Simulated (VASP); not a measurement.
Set up this calculation in VASP 6.6.1, as the native input.

* Task: work function
* Functional: PBE
* Potentials or basis: VASP PAW PBE potentials, release 64 (Zr_sv, Al)
* Cutoff: 520 eV
* k mesh: 6 × 6 × 1
* Occupations: gaussian, width 0.05 eV
* Spin: no spin polarisation
* Dipole correction: yes
* Further INCAR settings: ALGO = Fast; EDIFF = 1e-07

The structure of Zr2Al lies in POSCAR:

```
Zr2Al
1.0
    4.8997767790      0.0000000000      0.0000000000
   -2.4498883895      4.2433311635      0.0000000000
    0.0000000000      0.0000000000     25.3873979125
Zr Al
8 4
Direct
    0.6666666700      0.3333333400      0.2954221628
    0.0000000000      0.0000000000      0.3538729735
    0.3333333300      0.6666666600      0.4123237841
    0.0000000000      0.0000000000      0.4707745947
    0.6666666700      0.3333333400      0.5292254053
    0.0000000000      0.0000000000      0.5876762159
    0.3333333300      0.6666666600      0.6461270265
    0.0000000000      0.0000000000      0.7045778372
    0.3333333300      0.6666666600      0.2954221628
    0.6666666700      0.3333333400      0.4123237841
    0.3333333300      0.6666666600      0.5292254053
    0.6666666700      0.3333333400      0.6461270265
```

The cell isn't the ideal one: the (0 0 1) slab of Zr2Al, cut from the database cell, not relaxed.

These files were run (other wordings do the same):

INCAR

```
PREC = Accurate
ENCUT = 520
EDIFF = 1E-7
ISMEAR = 0
SIGMA = 0.05
LREAL = F
LASPH = T
NELM = 100
ALGO = Fast
ISIF = 2
LWAVE = F
LCHARG = T
LDIPOL = T
IDIPOL = 3
DIPOL = 0.5 0.5 0.490
GGA = PE
LELF = T
LVHAR = T
LVACPOTAV = T
```

KPOINTS

```
regular mesh
0
Gamma
  6 6 1
```

Potentials or basis: VASP PAW PBE potentials, release 64 (Zr_sv, Al).

Command:

```bash
$ cat potpaw_PBE.64/Zr_sv/POTCAR potpaw_PBE.64/Al/POTCAR > POTCAR
$ mpirun -np 1 vasp_std > vasp.out
```

It gave:

| Property | Result |
| --- | --- |
| Largest force | 0.993 eV/Å |
| Band gap on the k mesh | none (metal or under the smearing width) |
| Work function of the upper face | 2.92 eV |
| Work function of the lower face | 3.62 eV |

It took 9.8 min on 1 thread of Intel(R) Xeon(R) 6975P-C (Granite Rapids) (shared host), peak memory 0.64 GiB.
